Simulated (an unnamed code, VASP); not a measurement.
# GeS2 (P2_1/c) in two plane-wave programs, part 2 of 2

Aim: how closely do two programs agree when they are given the same cell, functional and k mesh? Of the first pair: The structure shown is the start of the unnamed-code relaxation below; VASP solves that cell, so the two are compared at the walk's first step.

VASP 6.6.1 and the unnamed code.

So far: Set-up; the unnamed code: relaxation, PBEsol.

### Step 3. VASP: single point, PBEsol, start cell, pair 1

Level of this step: PBEsol; plane waves and PAW (Ge_d, S) (VASP).

The same cell, functional, mesh and smearing now go to VASP, with its own data sets.

Lines of VASP's logs that name or quote its potential files are left out.

File INCAR:

```
SYSTEM = GeS2
PREC = Accurate
ENCUT = 410
EDIFF = 1E-06
NELM = 120
ISMEAR = -1
SIGMA = 0.01
LREAL = Auto
ALGO = Normal
GGA = PS
NBANDS = 248
LORBIT = 11
LWAVE = .FALSE.
LCHARG = .FALSE.
ISIF = 2
LASPH = .TRUE.
GGA_COMPAT = .FALSE.
EFERMI = MIDGAP
KPAR = 8
```

File POSCAR:

```
GeS2
1.0
    6.7649070000      0.0000000000      0.0000000000
    0.0000000000     16.2884320000      0.0000000000
   -0.2638580000      0.0000000000     11.9109230000
Ge S
16 32
Direct
    0.1673959121      0.0023505639      0.2886127297
    0.8326042341      0.5023505639      0.2113872283
    0.1673959121      0.4976494361      0.7886127297
    0.6652319141      0.1546243371      0.7793814552
    0.8326042341      0.9976494361      0.7113872283
    0.1600197037      0.6530003011      0.2811054190
    0.3388848391      0.3088329804      0.7207832256
    0.8399804425      0.3469996989      0.7188945391
    0.3388848391      0.1911670196      0.2207832256
    0.3347682321      0.8453756629      0.2206185028
    0.6611153071      0.8088329804      0.7792167324
    0.8399804425      0.1530003011      0.2188945390
    0.1600197037      0.8469996989      0.7811054190
    0.3347682321      0.6546243371      0.7206185029
    0.6611153071      0.6911670196      0.2792167324
    0.6652319141      0.3453756629      0.2793814552
    0.6604935813      0.8939225856      0.6338320296
    0.6574997271      0.6808401048      0.7150513020
    0.5841349858      0.1701510772      0.1019501176
    0.3395065649      0.3939225856      0.8661679284
    0.8447116110      0.4718841261      0.7941581857
    0.8386971627      0.2429116259      0.3583046839
    0.8386971627      0.2570883741      0.8583046838
    0.0880443420      0.1696503844      0.1013557891
    0.2782447351      0.9597879649      0.1229458876
    0.7747759200      0.1117248118      0.6136465243
    0.7217554111      0.4597879649      0.3770540704
    0.7217554111      0.0402120351      0.8770540704
    0.3425004191      0.3191598952      0.2849486560
    0.1613029834      0.7570883741      0.6416952742
    0.0880443420      0.3303496156      0.6013557891
    0.9119558042      0.8303496156      0.8986441689
    0.1552885351      0.5281158739      0.2058417723
    0.3395065649      0.1060774144      0.3661679284
    0.6574997271      0.8191598952      0.2150513021
    0.9119558042      0.6696503844      0.3986441689
    0.8447116110      0.0281158739      0.2941581857
    0.2252242262      0.8882751882      0.3863534337
    0.2782447351      0.5402120351      0.6229458876
    0.5841349858      0.3298489228      0.6019501176
    0.7747759200      0.3882751882      0.1136465243
    0.4158651604      0.8298489228      0.8980498405
    0.1552885351      0.9718841261      0.7058417723
    0.3425004191      0.1808401048      0.7849486560
    0.2252242262      0.6117248118      0.8863534337
    0.6604935813      0.6060774144      0.1338320296
    0.1613029834      0.7429116259      0.1416952742
    0.4158651604      0.6701510772      0.3980498405
```

File KPOINTS:

```
Automatic mesh
0
Gamma
4 2 3
0 0 0
```

Potentials, in the order of the species: Ge_d and S (PBE family, release 64).

On the command line:

```
> mpirun -np 8 vasp_std
```

Numbers of over 12 decimals in the logs are rounded to 6 here.

The log of the run:

```text
[banner, memory and clock lines left out]
running    8 mpi-ranks, on    1 nodes
[...]
|                                                                             |
|           W    W    AA    RRRRR   N    N  II  N    N   GGGG   !!!           |
|           W    W   A  A   R    R  NN   N  II  NN   N  G    G  !!!           |
|           W    W  A    A  R    R  N N  N  II  N N  N  G       !!!           |
|           W WW W  AAAAAA  RRRRR   N  N N  II  N  N N  G  GGG   !            |
|           WW  WW  A    A  R   R   N   NN  II  N   NN  G    G                |
|           W    W  A    A  R    R  N    N  II  N    N   GGGG   !!!           |
|                                                                             |
|     For optimal performance we recommend to set                             |
|       NCORE = 2 up to number-of-cores-per-socket                            |
|     NCORE specifies how many cores store one orbital (NPAR=cpu/NCORE).      |
|     This setting can greatly improve the performance of VASP for DFT.       |
[...]
|                                                                             |
|     You enforced a specific xc type in the INCAR file but a different       |
|     [... a line on the potential file left out ...]
|     I HOPE YOU KNOW WHAT YOU ARE DOING!                                     |
|                                                                             |

 LDA part: xc-table for (Slater+PW92), standard interpolation
 POSCAR, INCAR and KPOINTS ok, starting setup
[...]
entering main loop
       N       E                     dE             d eps       ncg     rms          rms(c)
DAV:   1     0.665184072203E+04    0.66518E+04   -0.13382E+05  8552   0.255E+03
DAV:   2     0.128791427483E+04   -0.53639E+04   -0.51795E+04  6944   0.745E+02
DAV:   3    -0.731487599394E+02   -0.13611E+04   -0.12916E+04  8072   0.243E+02
DAV:   4    -0.233701811987E+03   -0.16055E+03   -0.15772E+03  8184   0.944E+01
[...]
DAV:  16    -0.235329649370E+03   -0.59154E-05   -0.28291E-05  8744   0.349E-02    0.497E-03
DAV:  17    -0.235329651139E+03   -0.17685E-05   -0.71430E-06  6008   0.223E-02    0.350E-03
DAV:  18    -0.235329652103E+03   -0.96374E-06   -0.28792E-06  5584   0.181E-02
   1 F= -.23532965E+03 E0= -.23532965E+03  d E =0.000000E+00
```

OUTCAR, selected parts (step 3):

```text
  Total       -0.2324407     -1.2050896      2.6069250      0.0000000      0.0000000     -0.2107293
  in kB       -0.2837502     -1.4711041      3.1823841      0.0000000      0.0000000     -0.2572462
  external PRESSURE =       0.4758433 kB  Pullay stress =       0.0000000 kB

 POSITION                                       TOTAL-FORCE (eV/Angst)
 -----------------------------------------------------------------------------------
      1.05626      0.03829      3.43764        -0.006801      0.066794     -0.059327
      5.57671      8.18250      2.51782         0.006801      0.066794      0.059327
      0.92434      8.10593      9.39311        -0.006801     -0.066794     -0.059327
      4.29459      2.51859      9.28315        -0.019810      0.052699     -0.050046
      5.44479     16.25014      8.47328         0.006801     -0.066794      0.059327
      1.00835     10.63635      3.34823        -0.015346     -0.016986     -0.061787
      2.10234      5.03041      8.58519         0.004211      0.001559      0.065228
      5.49270      5.65208      8.56270         0.015346      0.016986      0.061787
      2.23427      3.11381      2.62973         0.004211     -0.001559      0.065228
      2.20646     13.76984      2.62777         0.019810     -0.052699      0.050046
      4.26678     13.17462      9.28119        -0.004211      0.001559     -0.065228
      5.62463      2.49214      2.60724         0.015346     -0.016986      0.061787
      0.87642     13.79630      9.30369        -0.015346      0.016986     -0.061787
      2.07453     10.66280      8.58323         0.019810      0.052699      0.050046
[...]
-----------------------------------------------------------------------------------
    total drift:                               -0.006497     -0.000478      0.003417

  FREE ENERGIE OF THE ION-ELECTRON SYSTEM (eV)
  ---------------------------------------------------
  free  energy   TOTEN  =      -235.3296521026 eV

  energy  without entropy=     -235.3296521026  energy(sigma->0) =     -235.32965210

[... 2 further parts left out ...]
```

The run ends at a pressure of 0.05 GPa, with forces up to 0.16 eV/Å.

### Step 4. Differences

Known differences besides the potentials themselves: the cutoff is 420 eV in the unnamed code and 410 eV in VASP (PREC = Accurate, projectors in real space); the unnamed code makes its cores anew for this functional, VASP keeps those of its PBE data sets. Total energies have different zeros and are not compared.

Forces on 8 of the 48 atoms, those with the largest forces and the largest differences (eV/Å; atoms numbered as in POSCAR):

```
atom        unnamed x, y, z           VASP x, y, z
 S19   0.026, 0.019, -0.193   0.028, 0.019, -0.153
 S26   0.014, 0.084, -0.163   0.008, 0.071, -0.121
 S38  -0.014, -0.084, 0.163  -0.008, -0.071, 0.121
 S40  0.026, -0.019, -0.193  0.028, -0.019, -0.153
 S41  0.014, -0.084, -0.163  0.008, -0.071, -0.121
 S42  -0.026, -0.019, 0.193  -0.028, -0.019, 0.153
 S45   -0.014, 0.084, 0.163   -0.008, 0.071, 0.121
 S48   -0.026, 0.019, 0.193   -0.028, 0.019, 0.153
```

The forces differ by 19 meV/Å r.m.s., which is 30.4 % of the r.m.s. force of 0.063 eV/Å (both taken over all components).

### Step 5. The unnamed code: relaxation, PBEsol

This run makes the geometry at which the two programs are then compared. The cell compared in this pair holds 1293.37 Å³, against 1312.46 Å³ for the pair before.

The structure compared here is the end of the unnamed-code relaxation.

This is the run of step 2 again, met here at its other cell.

### Step 6. VASP: single point, PBEsol, relaxed cell, pair 2

The same cell, functional, mesh and smearing now go to VASP, with its own data sets.

INCAR, as its differences from that of step 3:

```diff
@@ -2,3 +2,3 @@
 PREC = Accurate
-ENCUT = 410
+ENCUT = 500
 EDIFF = 1E-06
```

File POSCAR:

```
GeS2
1.0
    6.7379555099      0.0000000000      0.0187951641
    0.0000000000     16.2131154934      0.0000000000
   -0.2297140698      0.0000000000     11.8387251616
Ge S
16 32
Direct
    0.1674880199      0.9989601178      0.2901708144
    0.8325119801      0.4989601178      0.2098291856
    0.1674880199      0.5010398822      0.7901708144
    0.6656234520      0.1574869739      0.7842332635
    0.8325119801      0.0010398822      0.7098291856
    0.1572078740      0.6504185197      0.2741366422
    0.3413780067      0.3114880735      0.7265610147
    0.8427921260      0.3495814803      0.7258633578
    0.3413780067      0.1885119265      0.2265610147
    0.3343765480      0.8425130261      0.2157667365
    0.6586219933      0.8114880735      0.7734389853
    0.8427921260      0.1504185197      0.2258633578
    0.1572078740      0.8495814803      0.7741366422
    0.3343765480      0.6574869739      0.7157667365
    0.6586219933      0.6885119265      0.2734389853
    0.6656234520      0.3425130261      0.2842332635
    0.6549992037      0.8990061566      0.6290722667
    0.6586682546      0.6838905796      0.7040165313
    0.5907124019      0.1719693372      0.1059564692
    0.3450007963      0.3990061566      0.8709277333
    0.8429561653      0.4751403244      0.8023308236
    0.8457666549      0.2417122215      0.3657357420
    0.8457666549      0.2582877785      0.8657357420
    0.0926467581      0.1638340532      0.1055016214
    0.2755488763      0.9593512758      0.1206197518
    0.7716693407      0.1174961476      0.6145822054
    0.7244511237      0.4593512758      0.3793802482
    0.7244511237      0.0406487242      0.8793802482
    0.3413317454      0.3161094204      0.2959834687
    0.1542333451      0.7582877785      0.6342642580
    0.0926467581      0.3361659468      0.6055016214
    0.9073532419      0.8361659468      0.8944983786
    0.1570438347      0.5248596756      0.1976691764
    0.3450007963      0.1009938434      0.3709277333
    0.6586682546      0.8161094204      0.2040165313
    0.9073532419      0.6638340532      0.3944983786
    0.8429561653      0.0248596756      0.3023308236
    0.2283306593      0.8825038524      0.3854177946
    0.2755488763      0.5406487242      0.6206197518
    0.5907124019      0.3280306628      0.6059564692
    0.7716693407      0.3825038524      0.1145822054
    0.4092875981      0.8280306628      0.8940435308
    0.1570438347      0.9751403244      0.6976691764
    0.3413317454      0.1838905796      0.7959834687
    0.2283306593      0.6174961476      0.8854177946
    0.6549992037      0.6009938434      0.1290722667
    0.1542333451      0.7417122215      0.1342642580
    0.4092875981      0.6719693372      0.3940435308
```

KPOINTS is that of step 3.

On the command line:

```
> mpirun -np 8 vasp_std
```

The log of the run:

```text
[banner, memory and clock lines left out]
running    8 mpi-ranks, on    1 nodes
[...]
[... a notice as in an earlier step ...]

 [... a notice as in an earlier step ...]

 LDA part: xc-table for (Slater+PW92), standard interpolation
 POSCAR, INCAR and KPOINTS ok, starting setup
[...]
entering main loop
       N       E                     dE             d eps       ncg     rms          rms(c)
DAV:   1     0.723430339602E+04    0.72343E+04   -0.14780E+05  8888   0.283E+03
DAV:   2     0.147334171864E+04   -0.57610E+04   -0.55406E+04  6944   0.875E+02
DAV:   3    -0.334533370987E+02   -0.15068E+04   -0.14244E+04  7840   0.265E+02
DAV:   4    -0.231014374966E+03   -0.19756E+03   -0.19373E+03  8232   0.105E+02
[...]
DAV:  16    -0.235385614093E+03   -0.14500E-05   -0.16189E-05  7320   0.550E-02    0.508E-03
DAV:  17    -0.235385616272E+03   -0.21790E-05   -0.12550E-05  7984   0.175E-02    0.333E-03
DAV:  18    -0.235385616730E+03   -0.45791E-06   -0.36424E-06  5112   0.208E-02
   1 F= -.23538562E+03 E0= -.23538562E+03  d E =0.000000E+00
```

From OUTCAR (step 6):

```text
  Total       -1.7097717     -1.7068876     -2.0818514      0.0000000      0.0000000      0.0338455
  in kB       -2.1179986     -2.1144258     -2.5789163      0.0000000      0.0000000      0.0419265
  external PRESSURE =      -2.2704469 kB  Pullay stress =       0.0000000 kB

 POSITION                                       TOTAL-FORCE (eV/Angst)
 -----------------------------------------------------------------------------------
      1.06187     16.19626      3.43840        -0.000857     -0.011924      0.007553
      5.56123      8.08970      2.49976         0.000857     -0.011924     -0.007553
      0.94701      8.12342      9.35776        -0.000857      0.011924      0.007553
      4.30479      2.55335      9.29683         0.000593     -0.008856     -0.002575
      5.44637      0.01686      8.41912         0.000857      0.011924     -0.007553
      0.99629     10.54531      3.24838         0.001650     -0.000371      0.002273
      2.13329      5.05019      8.60797         0.001180      0.000344      0.001317
      5.51195      5.66780      8.60914        -0.001650      0.000371     -0.002273
      2.24815      3.05637      2.68861         0.001180     -0.000344      0.001317
      2.20345     13.65976      2.56069        -0.000593      0.008856      0.002575
      4.26010     13.15675      9.16891        -0.001180      0.000344     -0.001317
      5.62681      2.43875      2.68977        -0.001650     -0.000371     -0.002273
      0.88143     13.77436      9.16775         0.001650      0.000371      0.002273
      2.08859     10.65991      8.48005        -0.000593     -0.008856      0.002575
[...]
-----------------------------------------------------------------------------------
    total drift:                                0.000000      0.000000      0.000000

  FREE ENERGIE OF THE ION-ELECTRON SYSTEM (eV)
  ---------------------------------------------------
  free  energy   TOTEN  =      -235.3856167299 eV

  energy  without entropy=     -235.3856167299  energy(sigma->0) =     -235.38561673

[... 1 part as in an earlier step ...]

[... 1 further part left out ...]
```

The run ends at a pressure of -0.23 GPa, with forces up to 0.042 eV/Å.

### Step 7. Comparison

What differs besides the data sets and the points named for the pairs above, as far as they apply: the cutoff is 420 eV in the unnamed code and 500 eV in VASP (PREC = Accurate, projectors in real space); the unnamed code's pressure holds a Pulay correction, VASP's none. Total energies have different zeros and are not compared.

Compared:

```
              quantity  unnamed  VASP  difference
        pressure (GPa)    0.00  -0.23       +0.22
gap on the k mesh (eV)   2.225  2.255      -0.030
```

The largest component of a force difference here is 42 meV/Å. A gap on the mesh is an upper bound, since the band edges may lie between its points.

### Step 8. What came out

```yaml
r_m_s_force_difference_single_point_pbesol_start_cell_pair_1: 19 meV/Å
r_m_s_force_difference_single_point_pbesol_relaxed_cell_pair_2: 19 meV/Å
```

What this shows: The r.m.s. force difference is 19 meV/Å (single point, PBEsol, start cell, pair 1), beyond the 12 meV/Å picked in this series as the mark of a large difference. What causes the difference of the single point, PBEsol, start cell, pair 1 pair stays open here. What causes the difference of the single point, PBEsol, relaxed cell, pair 2 pair stays open here. Such differences can come from data sets, numerical settings and the points named under the comparisons, not from the functional's error against experiment.

[Lines on the potential files, build, host, timing and source positions are cut from VASP's logs without a mark.]

[Logs are printed without paths, hosts, clocks, repeated set-up lines and the standing remarks that a program may print on its own settings, such as how far it seeks lower states.]

[Hosts, paths, dates, database ids (printed as entryN), source tags and the programs' standing remarks are cut or masked in the printed files.]

[VASP runs that did not converge can be left out without a line of their own.]
